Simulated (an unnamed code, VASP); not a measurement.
# Ge2Sb2Te5: VASP beside the unnamed code, part 2 of 3

Aim: how closely do two programs agree when they are given the same cell, functional and k mesh?

VASP 6.6.1 and the unnamed code.

So far. Step 2 (VASP: band structure, PBEsol): At this level the cell is under a tension of 2.5 GPa, so at these settings it is away from equilibrium.

**4. Comparison**

Known differences besides the PAW data sets themselves: the data sets hold 138 valence electrons in the unnamed code (default PAW (the set named soft_2) files) and 68 in VASP; the cutoff is 420 eV in the unnamed code and 410 eV in VASP; the unnamed code makes its cores anew for this functional, VASP keeps those of its PBE data sets; VASP leaves aspherical gradient terms in its spheres out (LASPH is not set), the unnamed code keeps them. Total energies have different zeros and are not compared.

Both answers:

```
                     quantity  unnamed  VASP  difference
               pressure (GPa)   -2.49  -2.50       +0.01
gap over the path points (eV)   0.229  0.213      +0.015
```

Forces (eV/Å; atoms numbered as in POSCAR):

```
atom       unnamed x, y, z          VASP x, y, z
 Ge1   0.000, 0.000, 0.025   0.000, 0.000, 0.024
 Ge2  0.000, 0.000, -0.025  0.000, 0.000, -0.024
 Sb3  0.000, 0.000, -0.061  0.000, 0.000, -0.036
 Sb4   0.000, 0.000, 0.061   0.000, 0.000, 0.036
 Te5   0.000, 0.000, 0.000   0.000, 0.000, 0.000
 Te6   0.000, 0.000, 0.112   0.000, 0.000, 0.108
 Te7  0.000, 0.000, -0.112  0.000, 0.000, -0.108
 Te8   0.000, 0.000, 0.253   0.000, 0.000, 0.226
 Te9  0.000, 0.000, -0.253  0.000, 0.000, -0.226
```

Levels at points of the path, from each program's valence-band top (eV; 4 filled, then empty):

```
k (reciprocal lattice)                                 unnamed                                    VASP
     0.000 0.000 0.000   -1.25 -1.16 -0.84 0.00 0.28 0.28 0.28   -1.26 -1.17 -0.85 0.00 0.27 0.27 0.27
     0.136 0.000 0.000  -1.10 -1.06 -0.82 -0.23 0.52 0.61 0.99  -1.11 -1.07 -0.82 -0.23 0.51 0.59 0.98
     0.318 0.000 0.000  -1.78 -1.31 -1.12 -0.74 0.84 0.90 1.31  -1.79 -1.32 -1.13 -0.75 0.83 0.89 1.30
     0.500 0.000 0.000  -1.62 -1.52 -1.31 -0.83 0.44 0.94 1.03  -1.63 -1.53 -1.31 -0.84 0.43 0.93 1.02
     0.470 0.061 0.000  -2.00 -1.37 -0.91 -0.65 0.46 0.50 0.72  -2.01 -1.38 -0.92 -0.66 0.45 0.48 0.71
     0.409 0.182 0.000  -1.72 -1.36 -1.15 -0.82 0.56 1.18 1.29  -1.73 -1.37 -1.15 -0.83 0.55 1.16 1.28
     0.348 0.303 0.000  -2.29 -0.80 -0.78 -0.69 0.70 0.74 0.98  -2.30 -0.81 -0.79 -0.69 0.69 0.73 0.96
     0.303 0.303 0.000  -2.23 -0.95 -0.89 -0.63 0.74 0.88 1.02  -2.23 -0.95 -0.90 -0.64 0.73 0.86 1.01
     0.182 0.182 0.000  -1.61 -1.11 -0.64 -0.58 0.65 0.91 0.95  -1.62 -1.12 -0.65 -0.58 0.64 0.90 0.94
     0.061 0.061 0.000  -1.24 -0.70 -0.59 -0.41 0.23 0.60 0.68  -1.25 -0.71 -0.60 -0.41 0.21 0.59 0.67
```

The forces differ by 10 meV/Å r.m.s., which is 14.5 % of the r.m.s. force of 0.07 eV/Å (both taken over all components). Among the levels compared (up to four filled and three empty ones at each point), filled levels agree within 17 meV and empty ones within 17 meV. The unnamed code's pressure holds a Pulay correction of 0.03 GPa; VASP's holds none.

**5. VASP: band structure, r2SCAN**

Levels along a path test the potential and the projectors away from the mesh points.

The input, INCAR:

```
SYSTEM = Ge2Sb2Te5
PREC = Accurate
ENCUT = 410
EDIFF = 1E-06
NELM = 100
ISMEAR = 0
SIGMA = 0.02
LREAL = .FALSE.
ALGO = Normal
METAGGA = R2SCAN
LASPH = .TRUE.
NBANDS = 56
LORBIT = 11
LWAVE = .FALSE.
LCHARG = .FALSE.
KPAR = 2
NCORE = 4
```

The input, POSCAR:

```
Ge2Sb2Te5
1.0
    4.2940644248      0.0000000000      0.0000000000
   -2.1470322124      3.7187688774      0.0000000000
    0.0000000000      0.0000000000     17.1013460000
Ge Sb Te
2 2 5
Direct
    0.3333333300      0.6666666700      0.8971050000
    0.6666666700      0.3333333300      0.1028950000
    0.0000000000      0.0000000000      0.6799320000
    0.0000000000      0.0000000000      0.3200680000
    0.0000000000      0.0000000000      0.0000000000
    0.6666666700      0.3333333300      0.7984580000
    0.3333333300      0.6666666700      0.2015420000
    0.3333333300      0.6666666700      0.5801080000
    0.6666666700      0.3333333300      0.4198920000
```

The input, KPOINTS:

```
Automatic mesh
0
Gamma
4 4 1
0 0 0
```

The input, KPOINTS_OPT:

```
Line mode
12
Line-mode
Reciprocal
  0.00000000   0.00000000   0.00000000 GAMMA
  0.50000000   0.00000000   0.00000000 M

  0.50000000   0.00000000   0.00000000 M
  0.33333333   0.33333333   0.00000000 K

  0.33333333   0.33333333   0.00000000 K
  0.00000000   0.00000000   0.00000000 GAMMA

  0.00000000   0.00000000   0.00000000 GAMMA
  0.00000000   0.00000000   0.50000000 A

  0.00000000   0.00000000   0.50000000 A
  0.50000000   0.00000000   0.50000000 L

  0.50000000   0.00000000   0.50000000 L
  0.33333333   0.33333333   0.50000000 H

  0.33333333   0.33333333   0.50000000 H
  0.00000000   0.00000000   0.50000000 A

  0.50000000   0.00000000   0.50000000 L
  0.50000000   0.00000000   0.00000000 M

  0.33333333   0.33333333   0.00000000 K
  0.33333333   0.33333333   0.50000000 H
```

PAW data sets: Ge_d, Sb and Te (PBE family, release 64).

Launch:

```
> mpirun -np 8 vasp_std
```

Numbers of over 12 decimals in the logs are rounded to 6 here.

What it wrote:

```text
[banner, memory and clock lines left out]
running    8 mpi-ranks, on    1 nodes
[...]
[... a notice as in an earlier step ...]

 LDA part: xc-table for (None), standard interpolation
 POSCAR, INCAR and KPOINTS ok, starting setup
[...]
entering main loop
       N       E                     dE             d eps       ncg     rms          rms(c)
DAV:   1     0.362009382995E+03    0.36201E+03   -0.23772E+04   592   0.146E+03
DAV:   2    -0.126750393633E+03   -0.48876E+03   -0.45695E+03   472   0.504E+02
DAV:   3    -0.211044272834E+03   -0.84294E+02   -0.82158E+02   536   0.118E+02
DAV:   4    -0.216046813538E+03   -0.50025E+01   -0.49753E+01   520   0.359E+01
[...]
DAV:  18    -0.206939429393E+03    0.21144E-05   -0.16593E-06   424   0.655E-03    0.432E-02
DAV:  19    -0.206939427390E+03    0.20026E-05   -0.13442E-06   336   0.434E-03    0.165E-02
DAV:  20    -0.206939427102E+03    0.28775E-06   -0.27244E-07   296   0.211E-03
   1 F= -.20693943E+03 E0= -.20693943E+03  d E =-.130580E-11
 Start KPOINTS_OPT (optional k-point list driver)
k-point batch [1-4\108]
       N       E                     dE             ncg
DAV:   1     0.100244221940E+04    0.50305E+03      584
DAV:   2    -0.995338103151E+03   -0.19978E+04      480
DAV:   3    -0.135481984826E+04   -0.35948E+03      536
DAV:   4    -0.137694388078E+04   -0.22124E+02      528
DAV:   5    -0.137753886421E+04   -0.59498E+00      576
DAV:   6    -0.137756298155E+04   -0.24117E-01      592
DAV:   7    -0.137756364109E+04   -0.65953E-03      592
DAV:   8    -0.137756366488E+04   -0.23793E-04      568
DAV:   9    -0.137756366577E+04   -0.88739E-06      424
[...]
k-point batch [105-108\108]
       N       E                     dE             ncg
DAV:   1     0.761051299279E+03   -0.66444E+04      592
DAV:   2    -0.121555687447E+04   -0.19766E+04      496
DAV:   3    -0.154615020728E+04   -0.33059E+03      552
DAV:   4    -0.156494459319E+04   -0.18794E+02      536
[...]
DAV:   8    -0.156550607413E+04   -0.24002E-04      560
DAV:   9    -0.156550607536E+04   -0.12233E-05      440
DAV:  10    -0.156550607543E+04   -0.69843E-07      328
```

Parts of OUTCAR (step 5):

```text
  Total       -1.0903556     -1.0903556     -1.7305799     -0.0000000      0.0000000      0.0000000
  in kB       -6.3970644     -6.3970644    -10.1532297     -0.0000000      0.0000000      0.0000000
  external PRESSURE =      -7.6491195 kB  Pullay stress =       0.0000000 kB

 POSITION                                       TOTAL-FORCE (eV/Angst)
 -----------------------------------------------------------------------------------
     -0.00000      2.47918     15.34170        -0.000000      0.000000      0.031479
      2.14703      1.23959      1.75964        -0.000000      0.000000     -0.031479
      0.00000      0.00000     11.62775        -0.000000      0.000000     -0.117865
      0.00000      0.00000      5.47359        -0.000000     -0.000000      0.117865
      0.00000      0.00000      0.00000        -0.000000      0.000000     -0.000000
      2.14703      1.23959     13.65471        -0.000000     -0.000000      0.132676
     -0.00000      2.47918      3.44664         0.000000      0.000000     -0.132676
     -0.00000      2.47918      9.92063        -0.000000      0.000000      0.392804
      2.14703      1.23959      7.18072         0.000000      0.000000     -0.392804
 -----------------------------------------------------------------------------------
    total drift:                                0.000000      0.000000      0.000000

  FREE ENERGIE OF THE ION-ELECTRON SYSTEM (eV)
  ---------------------------------------------------
  free  energy   TOTEN  =      -206.9394271024 eV

  energy  without entropy=     -206.9394271024  energy(sigma->0) =     -206.93942710

[... 2 parts as in an earlier step ...]

[... 1 further part left out ...]
[key lines of the parts left out:]
E-fermi :   6.3101
```

The run ends at a pressure of -0.76 GPa, with forces up to 0.39 eV/Å.

**6. The unnamed code: band structure, r2SCAN**

The same cell, functional, mesh and smearing now go to the unnamed code, which takes its cutoff from its data sets.

The input, input.yaml:

```yaml
crystal:
  lattice:
    - [4.2940644248, 0.0, 0.0]
    - [-2.1470322124, 3.7187688774, 0.0]
    - [0.0, 0.0, 17.101346]
  atoms:
    - { symbol: Ge, position: [0.33333333, 0.66666667, 0.897105] }
    - { symbol: Ge, position: [0.66666667, 0.33333333, 0.102895] }
    - { symbol: Sb, position: [0.0, 0.0, 0.679932] }
    - { symbol: Sb, position: [0.0, 0.0, 0.320068] }
    - { symbol: Te, position: [0.0, 0.0, 0.0] }
    - { symbol: Te, position: [0.66666667, 0.33333333, 0.798458] }
    - { symbol: Te, position: [0.33333333, 0.66666667, 0.201542] }
    - { symbol: Te, position: [0.33333333, 0.66666667, 0.580108] }
    - { symbol: Te, position: [0.66666667, 0.33333333, 0.419892] }
hamiltonian:
  xc: r2scan
  pseudopotentials: { kind: paw }
kpoints:
  mp_grid: { grid: [4, 4, 1] }
  band_path:
    path:
      - [0.0, 0.0, 0.0]
      - [0.13636, 0.0, 0.0]
      - [0.31818, 0.0, 0.0]
      - [0.5, 0.0, 0.0]
      - [0.4697, 0.06061, 0.0]
      - [0.40909, 0.18182, 0.0]
      - [0.34848, 0.30303, 0.0]
      - [0.30303, 0.30303, 0.0]
      - [0.18182, 0.18182, 0.0]
      - [0.06061, 0.06061, 0.0]
      - [0.0, 0.0, 0.0]
      - [0.0, 0.0, 0.18182]
      - [0.0, 0.0, 0.36364]
      - [0.0, 0.0, 0.5]
      - [0.13636, 0.0, 0.5]
      - [0.31818, 0.0, 0.5]
      - [0.5, 0.0, 0.5]
      - [0.4697, 0.06061, 0.5]
      - [0.40909, 0.18182, 0.5]
      - [0.34848, 0.30303, 0.5]
      - [0.30303, 0.30303, 0.5]
      - [0.18182, 0.18182, 0.5]
      - [0.06061, 0.06061, 0.5]
      - [0.5, 0.0, 0.5]
      - [0.5, 0.0, 0.31818]
      - [0.5, 0.0, 0.13636]
      - [0.5, 0.0, 0.0]
      - [0.33333, 0.33333, 0.13636]
      - [0.33333, 0.33333, 0.31818]
      - [0.33333, 0.33333, 0.5]
    npoints: 1
scf:
  occupations: { method: gaussian, width: 0.02 }
  n_extra_bands: 10
output:
  forces: true
  stress: true
  eigenvalues: true
  write_density: true
  write_potential: true
  elf: true
  volumetric_format: npy
```

Launch:

```
> dft run input.yaml --threads 4 --pin off --max-ram 9216MiB --backend cpu --events-out ev --progress --plain --runs-dir out
```

What it wrote:

```text
[...]
Crystal: 9 atoms, lattice volume = 273.085 Å³
Basis set: ecut = 500 eV, 6897 PW (Γ), exchange–correlation on 128×128×500 points (64 copies of the dense FFT grid, shifted against one another)
Bands: 79, of which v1, the nominal top of the filled ones, is band 69 counted from 1 (68 counted from 0)
Symmetry: 12 space group operations
[...]
k-points: 4 of 16
[...]
--- Band table (eV) ---
  k-point 0: bands = [... 65 lower, 7.6811, 8.0295, 8.3014, 9.1513, 9.3686, 9.3686, 9.6257, 10.0390, ... 6 higher]
  k-point 1: bands = [... 65 lower, 7.4628, 7.7742, 8.3947, 8.6007, 9.8062, 10.0472, 10.1753, 10.7349, ... 6 higher]
  k-point 2: bands = [... 65 lower, 7.3432, 7.4134, 7.7464, 8.3135, 9.6391, 10.1430, 10.2227, 10.4218, ... 6 higher]
  k-point 3: bands = [... 65 lower, 7.0568, 7.4568, 7.8422, 8.4566, 10.0334, 10.6851, 10.7459, 10.8270, ... 6 higher]
[key lines of the parts left out:]
SCF converged after 9 iterations
Free energy (F): -56578.878590 eV
Fermi energy:    9.259306 eV
P = ⅓ Tr σ = -0.6620 GPa (-6.620 kbar)
```

It took 9.8 s on 4 threads of Arm Neoverse V2, shared host; peak memory 1.4 GiB.

**7. Comparison**

What differs besides the data sets and the points named for the pairs above, as far as they apply: VASP keeps PBE cores, the unnamed code makes them for the functional; the cutoff is 500 eV in the unnamed code and 410 eV in VASP. Total energies have different zeros and are not compared.

Both answers:

```
                     quantity  unnamed  VASP  difference
               pressure (GPa)   -0.66  -0.76       +0.10
gap over the path points (eV)   0.217  0.214      +0.003
```

Forces (eV/Å; atoms numbered as in POSCAR):

```
atom       unnamed x, y, z          VASP x, y, z
 Ge1   0.000, 0.000, 0.030   0.000, 0.000, 0.031
 Ge2  0.000, 0.000, -0.030  0.000, 0.000, -0.031
 Sb3  0.000, 0.000, -0.138  0.000, 0.000, -0.118
 Sb4   0.000, 0.000, 0.138   0.000, 0.000, 0.118
 Te5   0.000, 0.000, 0.000   0.000, 0.000, 0.000
 Te6   0.000, 0.000, 0.136   0.000, 0.000, 0.133
 Te7  0.000, 0.000, -0.136  0.000, 0.000, -0.133
 Te8   0.000, 0.000, 0.410   0.000, 0.000, 0.393
 Te9  0.000, 0.000, -0.410  0.000, 0.000, -0.393
```

Levels at points of the path, from each program's valence-band top (eV; 4 filled, then empty):

```
k (reciprocal lattice)                                 unnamed                                    VASP
     0.000 0.000 0.000   -1.47 -1.12 -0.85 0.00 0.22 0.22 0.47   -1.47 -1.14 -0.85 0.00 0.21 0.21 0.47
     0.136 0.000 0.000  -1.29 -1.21 -0.94 -0.28 0.56 0.62 0.94  -1.29 -1.21 -0.95 -0.28 0.55 0.61 0.94
     0.318 0.000 0.000  -1.94 -1.53 -1.18 -0.77 0.79 1.02 1.42  -1.94 -1.53 -1.19 -0.77 0.78 1.01 1.41
     0.500 0.000 0.000  -1.81 -1.74 -1.41 -0.84 0.49 0.99 1.07  -1.81 -1.74 -1.40 -0.84 0.48 0.99 1.06
     0.470 0.061 0.000  -2.20 -1.59 -1.05 -0.67 0.51 0.52 0.79  -2.20 -1.59 -1.05 -0.67 0.50 0.51 0.79
     0.409 0.182 0.000  -1.92 -1.51 -1.25 -0.92 0.63 1.24 1.32  -1.92 -1.51 -1.26 -0.92 0.62 1.23 1.31
     0.348 0.303 0.000  -2.42 -0.94 -0.92 -0.81 0.76 0.80 1.03  -2.42 -0.94 -0.92 -0.81 0.75 0.79 1.02
     0.303 0.303 0.000  -2.35 -1.08 -1.02 -0.77 0.79 0.94 1.08  -2.35 -1.08 -1.02 -0.77 0.79 0.93 1.07
     0.182 0.182 0.000  -1.78 -1.30 -0.71 -0.69 0.69 0.92 1.03  -1.78 -1.30 -0.71 -0.69 0.68 0.91 1.03
     0.061 0.061 0.000  -1.40 -0.78 -0.67 -0.49 0.25 0.63 0.71  -1.41 -0.79 -0.67 -0.49 0.24 0.62 0.71
```

The forces differ by 7.3 meV/Å r.m.s., which is 6.2 % of the r.m.s. force of 0.12 eV/Å (both taken over all components). Among the levels compared (up to four filled and three empty ones at each point), filled levels agree within 17 meV and empty ones within 12 meV.

**8. Further runs**

An all-electron run, which needs no data sets, serves as referee.

```
                              run  difference in gap over the path points (eV)
                         as above                                       0.0028
The unnamed code's all-electron LAPW method                                       2.0e-4
```

The further unnamed-code run took 42 s on 4 threads of Arm Neoverse V2, shared host.

**9. VASP: band structure, BLYP**

The same path points are solved in both programs, so levels can be compared one by one.

INCAR: that of step 5 with these lines changed.

```diff
@@ -9,4 +9,7 @@
 ALGO = Normal
-METAGGA = R2SCAN
-LASPH = .TRUE.
+GGA = B5
+ALDAX = 1
+AGGAX = 1
+AGGAC = 1
+ALDAC = 0
 NBANDS = 56
```

POSCAR is that of step 5.

KPOINTS is that of step 5.

KPOINTS_OPT is that of step 5.

Launch:

```
> mpirun -np 8 vasp_std
```

What it wrote:

```text
[banner, memory and clock lines left out]
running    8 mpi-ranks, on    1 nodes
[...]
[... a notice as in an earlier step ...]

 LDA part: xc-table for (Slater(with rela. corr.)+VWN5), standard interpolation
 POSCAR, INCAR and KPOINTS ok, starting setup
[...]
entering main loop
       N       E                     dE             d eps       ncg     rms          rms(c)
DAV:   1     0.541961247770E+03    0.54196E+03   -0.23065E+04   592   0.142E+03
DAV:   2     0.607669182434E+02   -0.48119E+03   -0.44999E+03   480   0.489E+02
DAV:   3    -0.228951520327E+02   -0.83662E+02   -0.81573E+02   544   0.116E+02
DAV:   4    -0.279723251235E+02   -0.50772E+01   -0.50500E+01   520   0.358E+01
[...]
DAV:  15    -0.278775073839E+02    0.70614E-05   -0.28478E-05   472   0.164E-02    0.196E-02
DAV:  16    -0.278775086319E+02   -0.12480E-05   -0.25672E-06   464   0.522E-03    0.205E-02
DAV:  17    -0.278775086430E+02   -0.11153E-07   -0.80055E-08   304   0.148E-03
   1 F= -.27877509E+02 E0= -.27877509E+02  d E =-.117187E-14
 Start KPOINTS_OPT (optional k-point list driver)
k-point batch [1-4\108]
       N       E                     dE             ncg
DAV:   1     0.117846755440E+04    0.67908E+03      584
DAV:   2    -0.749664632774E+03   -0.19281E+04      472
DAV:   3    -0.110523607326E+04   -0.35557E+03      544
DAV:   4    -0.112738708716E+04   -0.22151E+02      528
DAV:   5    -0.112803608294E+04   -0.64900E+00      560
DAV:   6    -0.112806721448E+04   -0.31132E-01      592
DAV:   7    -0.112806774569E+04   -0.53120E-03      600
DAV:   8    -0.112806777472E+04   -0.29031E-04      576
DAV:   9    -0.112806777558E+04   -0.86302E-06      416
[...]
k-point batch [105-108\108]
       N       E                     dE             ncg
DAV:   1     0.958695199591E+03   -0.64468E+04      584
DAV:   2    -0.955615989806E+03   -0.19143E+04      496
DAV:   3    -0.128421408851E+04   -0.32860E+03      536
DAV:   4    -0.130346637710E+04   -0.19252E+02      560
DAV:   5    -0.130406064653E+04   -0.59427E+00      496
DAV:   6    -0.130409016309E+04   -0.29517E-01      584
DAV:   7    -0.130409169464E+04   -0.15316E-02      592
DAV:   8    -0.130409171263E+04   -0.17981E-04      592
DAV:   9    -0.130409171333E+04   -0.70073E-06      392
```

Parts of OUTCAR (step 9):

```text
  Total        7.5727496      7.5727496      6.6581132      0.0000000      0.0000000      0.0000000
  in kB       44.4289593     44.4289593     39.0628315      0.0000000      0.0000000      0.0000000
  external PRESSURE =      42.6402500 kB  Pullay stress =       0.0000000 kB

 POSITION                                       TOTAL-FORCE (eV/Angst)
 -----------------------------------------------------------------------------------
     -0.00000      2.47918     15.34170        -0.000000      0.000000      0.042190
      2.14703      1.23959      1.75964         0.000000      0.000000     -0.042190
      0.00000      0.00000     11.62775        -0.000000      0.000000     -0.052566
      0.00000      0.00000      5.47359         0.000000      0.000000      0.052566
      0.00000      0.00000      0.00000        -0.000000      0.000000     -0.000000
      2.14703      1.23959     13.65471        -0.000000     -0.000000      0.107112
     -0.00000      2.47918      3.44664        -0.000000      0.000000     -0.107112
     -0.00000      2.47918      9.92063        -0.000000      0.000000      0.020247
      2.14703      1.23959      7.18072        -0.000000      0.000000     -0.020247
 -----------------------------------------------------------------------------------
    total drift:                                0.000000      0.000000      0.000000

  FREE ENERGIE OF THE ION-ELECTRON SYSTEM (eV)
  ---------------------------------------------------
  free  energy   TOTEN  =       -27.8775086430 eV

  energy  without entropy=      -27.8775086430  energy(sigma->0) =      -27.87750864

[... 2 parts as in an earlier step ...]

[... 1 further part left out ...]
[key lines of the parts left out:]
E-fermi :   6.7744
```

At this level the cell is under a pressure of 4.3 GPa, so at these settings it is away from equilibrium.

[end of part 2 of 3]

[Lines on the potential files, build, host, timing and source positions are cut from VASP's logs without a mark.]

[Logs are printed without paths, hosts, clocks, repeated set-up lines and the standing remarks that a program may print on its own settings, such as how far it seeks lower states.]

[Hosts, paths, dates, database ids (printed as entryN), source tags and the programs' standing remarks are cut or masked in the printed files.]
